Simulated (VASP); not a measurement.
# BaFeO2F (P4/mmm) in VASP: further runs

The runs below take BaFeO2F through single point, with PBEsol.

All numbers are computed with VASP 6.6.1; they aren't measurements. Logs are shortened: lines on timing, memory, paths and dates and some standing lists are left out, and cuts for length are marked.

**1. The cell of the first run**

It takes space group P4/mmm (No. 123, tetragonal). Conventional cell: a = 3.705 Å, b = 3.705 Å, c = 4.042 Å, α = 90.00°, β = 90.00°, γ = 90.00°. Ba (site symmetry 4/mmm) has 4 F at 2.62 Å and 8 O at 2.74 Å and 8 Fe at 3.31 Å within 3.5 Å. Within 2.5 Å of Fe (site symmetry 4/mmm) lie 4 O at 1.85 Å and 2 F at 2.02 Å. Within 2.5 Å of O (site symmetry mmm) lie 2 Fe at 1.85 Å. Within 2.8 Å of F (site symmetry 4/mmm) lie 2 Fe at 2.02 Å and 4 Ba at 2.62 Å and 8 O at 2.74 Å.

**2. Single point, PBEsol, collinear spin, ferromagnetic start (11.09 Å³/atom)**

File INCAR:

```
PREC = Accurate ; ENCUT = 520
EDIFF = 1E-6 ; ISMEAR = 0
SIGMA = 0.1 ; LREAL = False
LASPH = True ; NELM = 150
ALGO = Normal ; ISIF = 2
LWAVE = False ; LCHARG = True
ISPIN = 2 ; MAGMOM = 0 3.13 0.19 0.19 0
LORBIT = 11 ; LMAXMIX = 4
GGA = PS ; LELF = True
LVHAR = True ; NBANDS = 30
```

File KPOINTS:

```
Automatic mesh
0
Gamma
  10 10 8
```

File POSCAR:

```
BaFeO2F
1.0
    3.7045719588      0.0000000000      0.0000000000
    0.0000000000      3.7045719588      0.0000000000
    0.0000000000      0.0000000000      4.0420356918
Ba Fe O F
1 1 2 1
Direct
    0.0000000000      0.0000000000      0.0000000000
    0.5000000000      0.5000000000      0.5000000000
    0.5000000000      0.0000000000      0.5000000000
    0.0000000000      0.5000000000      0.5000000000
    0.5000000000      0.5000000000      0.0000000000
```

Potentials or basis: VASP PAW PBE potentials, release 64 (Ba_sv, Fe, O, F).

Command:

```console
$ cat potpaw_PBE.64/Ba_sv/POTCAR potpaw_PBE.64/Fe/POTCAR potpaw_PBE.64/O/POTCAR potpaw_PBE.64/F/POTCAR > POTCAR
$ mpirun -np 1 vasp_std > vasp.out
```

OUTCAR:

```text
PREC = Accurate
   ENCUT = 520
   EDIFF = 1E-6
   ISMEAR = 0
   LREAL = False
   LASPH = True
   NELM = 150
   ISIF = 2
   ISPIN = 2
   LORBIT = 11
   GGA = PS

 ion  position               nearest neighbor table
   1  0.000  0.000  0.000-   5 2.62   5 2.62   5 2.62   5 2.62   4 2.74   4 2.74   4 2.74   4 2.74
                             3 2.74   3 2.74   3 2.74   3 2.74   2 3.31   2 3.31   2 3.31   2 3.31
   2  0.500  0.500  0.500-   3 1.85   4 1.85   3 1.85   4 1.85   5 2.02   5 2.02   1 3.31   1 3.31
                             1 3.31   1 3.31   1 3.31   1 3.31   1 3.31   1 3.31
   3  0.500  0.000  0.500-   2 1.85   2 1.85   1 2.74   1 2.74   1 2.74   1 2.74
   4  0.000  0.500  0.500-   2 1.85   2 1.85   1 2.74   1 2.74   1 2.74   1 2.74
   5  0.500  0.500  0.000-   2 2.02   2 2.02   1 2.62   1 2.62   1 2.62   1 2.62

  LATTYP: Found a simple tetragonal cell.
 ALAT       =     3.7045719588
 C/A-ratio  =     1.0910938529

  Lattice vectors:

 A1 = (   3.7045719588,   0.0000000000,   0.0000000000)
 A2 = (   0.0000000000,   3.7045719588,   0.0000000000)
 A3 = (   0.0000000000,   0.0000000000,   4.0420356918)

Analysis of symmetry for initial positions (statically):
=====================================================================
 Subroutine PRICEL returns:
 Original cell was already a primitive cell.

 Routine SETGRP: Setting up the symmetry group for a
 simple tetragonal supercell.

 Subroutine GETGRP returns: Found 16 space group operations
 (whereof 16 operations were pure point group operations)
 out of a pool of 16 trial point group operations.

The static configuration has the point symmetry D_4h.

Analysis of symmetry for dynamics (positions and initial velocities):
=====================================================================
 Subroutine PRICEL returns:
 Original cell was already a primitive cell.

 Routine SETGRP: Setting up the symmetry group for a
 simple tetragonal supercell.

 Subroutine GETGRP returns: Found 16 space group operations
 (whereof 16 operations were pure point group operations)
 out of a pool of 16 trial point group operations.

The dynamic configuration has the point symmetry D_4h.

Analysis of structural, dynamic, and magnetic symmetry:
=====================================================================
 Subroutine PRICEL returns:
 Original cell was already a primitive cell.

 Routine SETGRP: Setting up the symmetry group for a
 simple tetragonal supercell.

 Subroutine GETGRP returns: Found 16 space group operations
 (whereof 16 operations were pure point group operations)
 out of a pool of 16 trial point group operations.

The overall configuration has the point symmetry D_4h.

 Subroutine INISYM returns: Found 16 space group operations
 (whereof 16 operations are pure point group operations),
 and found     1 'primitive' translations

----------------------------------------------------------------------------------------

                                     Primitive cell

  volume of cell :      55.4723

  direct lattice vectors                    reciprocal lattice vectors
     3.704571959  0.000000000  0.000000000     0.269936719  0.000000000  0.000000000
     0.000000000  3.704571959  0.000000000     0.000000000  0.269936719  0.000000000
     0.000000000  0.000000000  4.042035692     0.000000000  0.000000000  0.247400092

  length of vectors
     3.704571959  3.704571959  4.042035692     0.269936719  0.269936719  0.247400092

  position of ions in fractional coordinates (direct lattice)
     0.000000000  0.000000000  0.000000000
     0.500000000  0.500000000  0.500000000
     0.500000000  0.000000000  0.500000000
     0.000000000  0.500000000  0.500000000
     0.500000000  0.500000000  0.000000000

  ion indices of the primitive-cell ions
   primitive index   ion index
                 1           1
                 2           2
                 3           3
                 4           4
                 5           5

----------------------------------------------------------------------------------------
[... 28 lines left out ...]
  0.100000  0.000000  0.000000      4.000000
  0.200000  0.000000  0.000000      4.000000
  0.300000  0.000000  0.000000      4.000000
  0.400000  0.000000  0.000000      4.000000
  0.500000  0.000000  0.000000      2.000000
[... 16 lines left out ...]
  0.100000  0.000000  0.125000      8.000000
  0.200000  0.000000  0.125000      8.000000
 [... further k-points ...]
   k-points           NKPTS =    105   k-points in BZ     NKDIM =    105   number of bands    NBANDS=     30
   number of dos      NEDOS =    301   number of ions     NIONS =      5
   total plane-waves  NPLWV =  23520
   dimension x,y,z NGX =    28 NGY =   28 NGZ =   30
   dimension x,y,z NGXF=    56 NGYF=   56 NGZF=   60
   ions per type =               1   1   2   1
   NGX,Y,Z   is equivalent  to a cutoff of  12.57, 12.57, 12.34 a.u.
   NGXF,Y,Z  is equivalent  to a cutoff of  25.13, 25.13, 24.68 a.u.
 SYSTEM =  unknown system
   PREC   = accura    normal or accurate (medium, high low for compatibility)
   ISTART =      0    job   : 0-new  1-cont  2-samecut
   ICHARG =      2    charge: 1-file 2-atom 10-const
   ISPIN  =      2    spin polarized calculation?
   LNONCOLLINEAR =      F non collinear calculations
   LSORBIT =      F    spin-orbit coupling
   LASPH  =      T    aspherical Exc in radial PAW
   ENCUT  =  520.0 eV  38.22 Ry    6.18 a.u.   6.89  6.89  7.52*2*pi/ulx,y,z
   NELM   =    150;   NELMIN=  2; NELMDL= -5     # of ELM steps
   EDIFF  = 0.1E-05   stopping-criterion for ELM
   LREAL  =      F    real-space projection
   EDIFFG = 0.1E-04   stopping-criterion for IOM
   NSW    =      0    number of steps for IOM
   IBRION =     -1    ionic relax: 0-MD 1-quasi-New 2-CG
   NFREE  =      0    steps in history (QN), initial steepest desc. (CG)
   ISIF   =      2    stress and relaxation
   ISYM   =      2    0-nonsym 1-usesym 2-fastsym
   POTIM  = 0.5000    time-step for ionic-motion
   TEBEG  =    0.0;   TEEND  =   0.0 temperature during run
   PSTRESS=    0.0 pullay stress
   NELECT =      37.0000    total number of electrons
   NUPDOWN=      -1.0000    fix difference up-down
   EMIN   =  10.00;   EMAX   =-10.00  energy-range for DOS
   EFERMI =   0.00;   METHOD = LEGACY
   ISMEAR =     0;   SIGMA  =   0.10  broadening in eV -4-tet -1-fermi 0-gaus
   EFERMI_NEDOS =   21; number of points for ismear=-14 and -15
   IALGO  =     38    algorithm
   IMIX   =      4    mixing-type and parameters
     AMIX     =   0.40;   BMIX     =  1.00
     AMIX_MAG =   1.60;   BMIX_MAG =  1.00
  volume/ion in A,a.u.               =      11.09        74.87
  Fermi-wavevector in a.u.,A,eV,Ry     =   1.430375  2.703017 27.837159  2.045973
  Thomas-Fermi vector in A             =   2.550227
   LORBIT       =     11    0 simple, 1 ext, 2 COOP (PROOUT), +10 PAW based schemes
   GGA     = PS    functional components
   LHFCALC =     F    Hartree Fock is set to
   AEXX    =    0.0000 exact exchange contribution
   IVDW    =     0    specifies the selected vdW correction
   LEPSILON=     F    determine dielectric tensor
   LRPA    =     F    only Hartree local field effects (RPA)
 spin polarized calculation
 Gauss-broadening in eV      SIGMA  =   0.10
  energy-cutoff  :      520.00
  volume of cell :       55.47
 maximum number of plane-waves:      1510
 NGX is ok and might be reduce to    28
   NGX = 13   NGY = 13   NGZ = 15

 number of electron      36.9999985 magnetization       3.3451178

 Free energy of the ion-electron system (eV)
  ---------------------------------------------------
  ext. energy  EPLUGINS =         0.00000000
  ---------------------------------------------------
  free energy    TOTEN  =       -34.26844016 eV

  energy without entropy =      -34.25972113  energy(sigma->0) =      -34.26408064

 E-fermi :   5.5289     XC(G=0): -12.1205

 val. band max:        5.5237446426   @ k =   0.2000   0.1000   0.2500
 cond. band min:       5.5545108066   @ k =   0.2000   0.1000   0.5000
 fundamental gap:      0.0307661640
 Fermi energy:         5.5288955066

 spin component 1

 k-point     1 :       0.0000    0.0000    0.0000
  band No.  band energies     occupation
      1     -21.7749      1.00000
      2     -19.3969      1.00000
      3     -13.7701      1.00000
      4     -12.7726      1.00000
      5      -6.7362      1.00000
      6      -6.6086      1.00000
[... 781 lines left out ...]
     29      19.4065      0.00000
     30      21.1926      0.00000

 [... further k-points ...]

 spin component 2

 k-point     1 :       0.0000    0.0000    0.0000
  band No.  band energies     occupation
      1     -21.7289      1.00000
      2     -19.2683      1.00000
      3     -13.4566      1.00000
      4     -12.4210      1.00000
      5      -6.6833      1.00000
      6      -6.5834      1.00000
[... 781 lines left out ...]
     29      19.8268      0.00000
     30      21.5343      0.00000

 [... further k-points ...]

------------------------ aborting loop because EDIFF is reached ----------------------------------------

  FORCE on cell =-STRESS in cart. coord.  units (eV):
  Direction    XX          YY          ZZ          XY          YZ          ZX
  --------------------------------------------------------------------------------------
  -------------------------------------------------------------------------------------
  Total        8.5999489      8.5999489      8.3028494      0.0000000     -0.0000000      0.0000000
  in kB      248.3877883    248.3877883    239.8068195      0.0000000     -0.0000000      0.0000000
  external PRESSURE =     245.5274654 kB  Pullay stress =       0.0000000 kB

 VOLUME and BASIS-vectors are now :
 -----------------------------------------------------------------------------
  energy-cutoff  :      520.00
  volume of cell :       55.47
      direct lattice vectors                 reciprocal lattice vectors
     3.704571959  0.000000000  0.000000000     0.269936719  0.000000000  0.000000000
     0.000000000  3.704571959  0.000000000     0.000000000  0.269936719  0.000000000
     0.000000000  0.000000000  4.042035692     0.000000000  0.000000000  0.247400092

 POSITION                                       TOTAL-FORCE (eV/Angst)
 -----------------------------------------------------------------------------------
      0.00000      0.00000      0.00000         0.000000      0.000000      0.000000
      1.85229      1.85229      2.02102         0.000000      0.000000      0.000000
      1.85229      0.00000      2.02102         0.000000      0.000000      0.000000
      0.00000      1.85229      2.02102         0.000000      0.000000      0.000000
      1.85229      1.85229      0.00000         0.000000      0.000000      0.000000
 -----------------------------------------------------------------------------------
    total drift:                                0.000000      0.000000      0.000000

  FREE ENERGIE OF THE ION-ELECTRON SYSTEM (eV)
  ---------------------------------------------------
  free  energy   TOTEN  =       -34.2684401592 eV

  energy  without entropy=      -34.2597211254  energy(sigma->0) =      -34.26408064

 total charge

# of ion       s       p       d       tot
------------------------------------------
    1        2.010   5.655   0.405   8.070
    2        0.425   0.703   6.256   7.385
    3        1.559   3.475   0.000   5.034
    4        1.559   3.475   0.000   5.034
    5        1.741   4.394   0.000   6.136
--------------------------------------------------
tot          7.295  17.702   6.661  31.658

 magnetization (x)

# of ion       s       p       d       tot
------------------------------------------
    1        0.001   0.005   0.006   0.011
    2        0.020   0.018   2.776   2.814
    3        0.008   0.147   0.000   0.154
    4        0.008   0.147   0.000   0.154
    5        0.009   0.062   0.000   0.072
--------------------------------------------------
tot          0.047   0.378   2.781   3.206
```

Run time: 7.1 min. Hardware: 1 thread of Intel Xeon Platinum 8259CL at 2.50GHz (Skylake/Cascade Lake), shared host; peak memory 0.39 GiB.

What came out:

* Free energy: -34.2684 eV
* Pressure: 24.6 GPa
* Net moment: 3.35 μB per cell
* Site moments: Ba +0.01; Fe +2.81; O +0.15; F +0.07 μB
* Valence electrons inside the program's atomic spheres: Ba 8.07; Fe 7.38; O 5.03; F 6.14

Caveat: the cell stands under pressure; the PAW data sets were made with another functional, which shifts forces and pressure a little; spin-orbit coupling is left out, which moves the levels of the heavy elements; a cell with one magnetic atom can't hold antiferromagnetic order, which such compounds often take; semilocal functionals often make such compounds metallic where correlation or magnetic order opens a gap, which also shifts bond lengths.

(Part 1 of 2 ends here.)
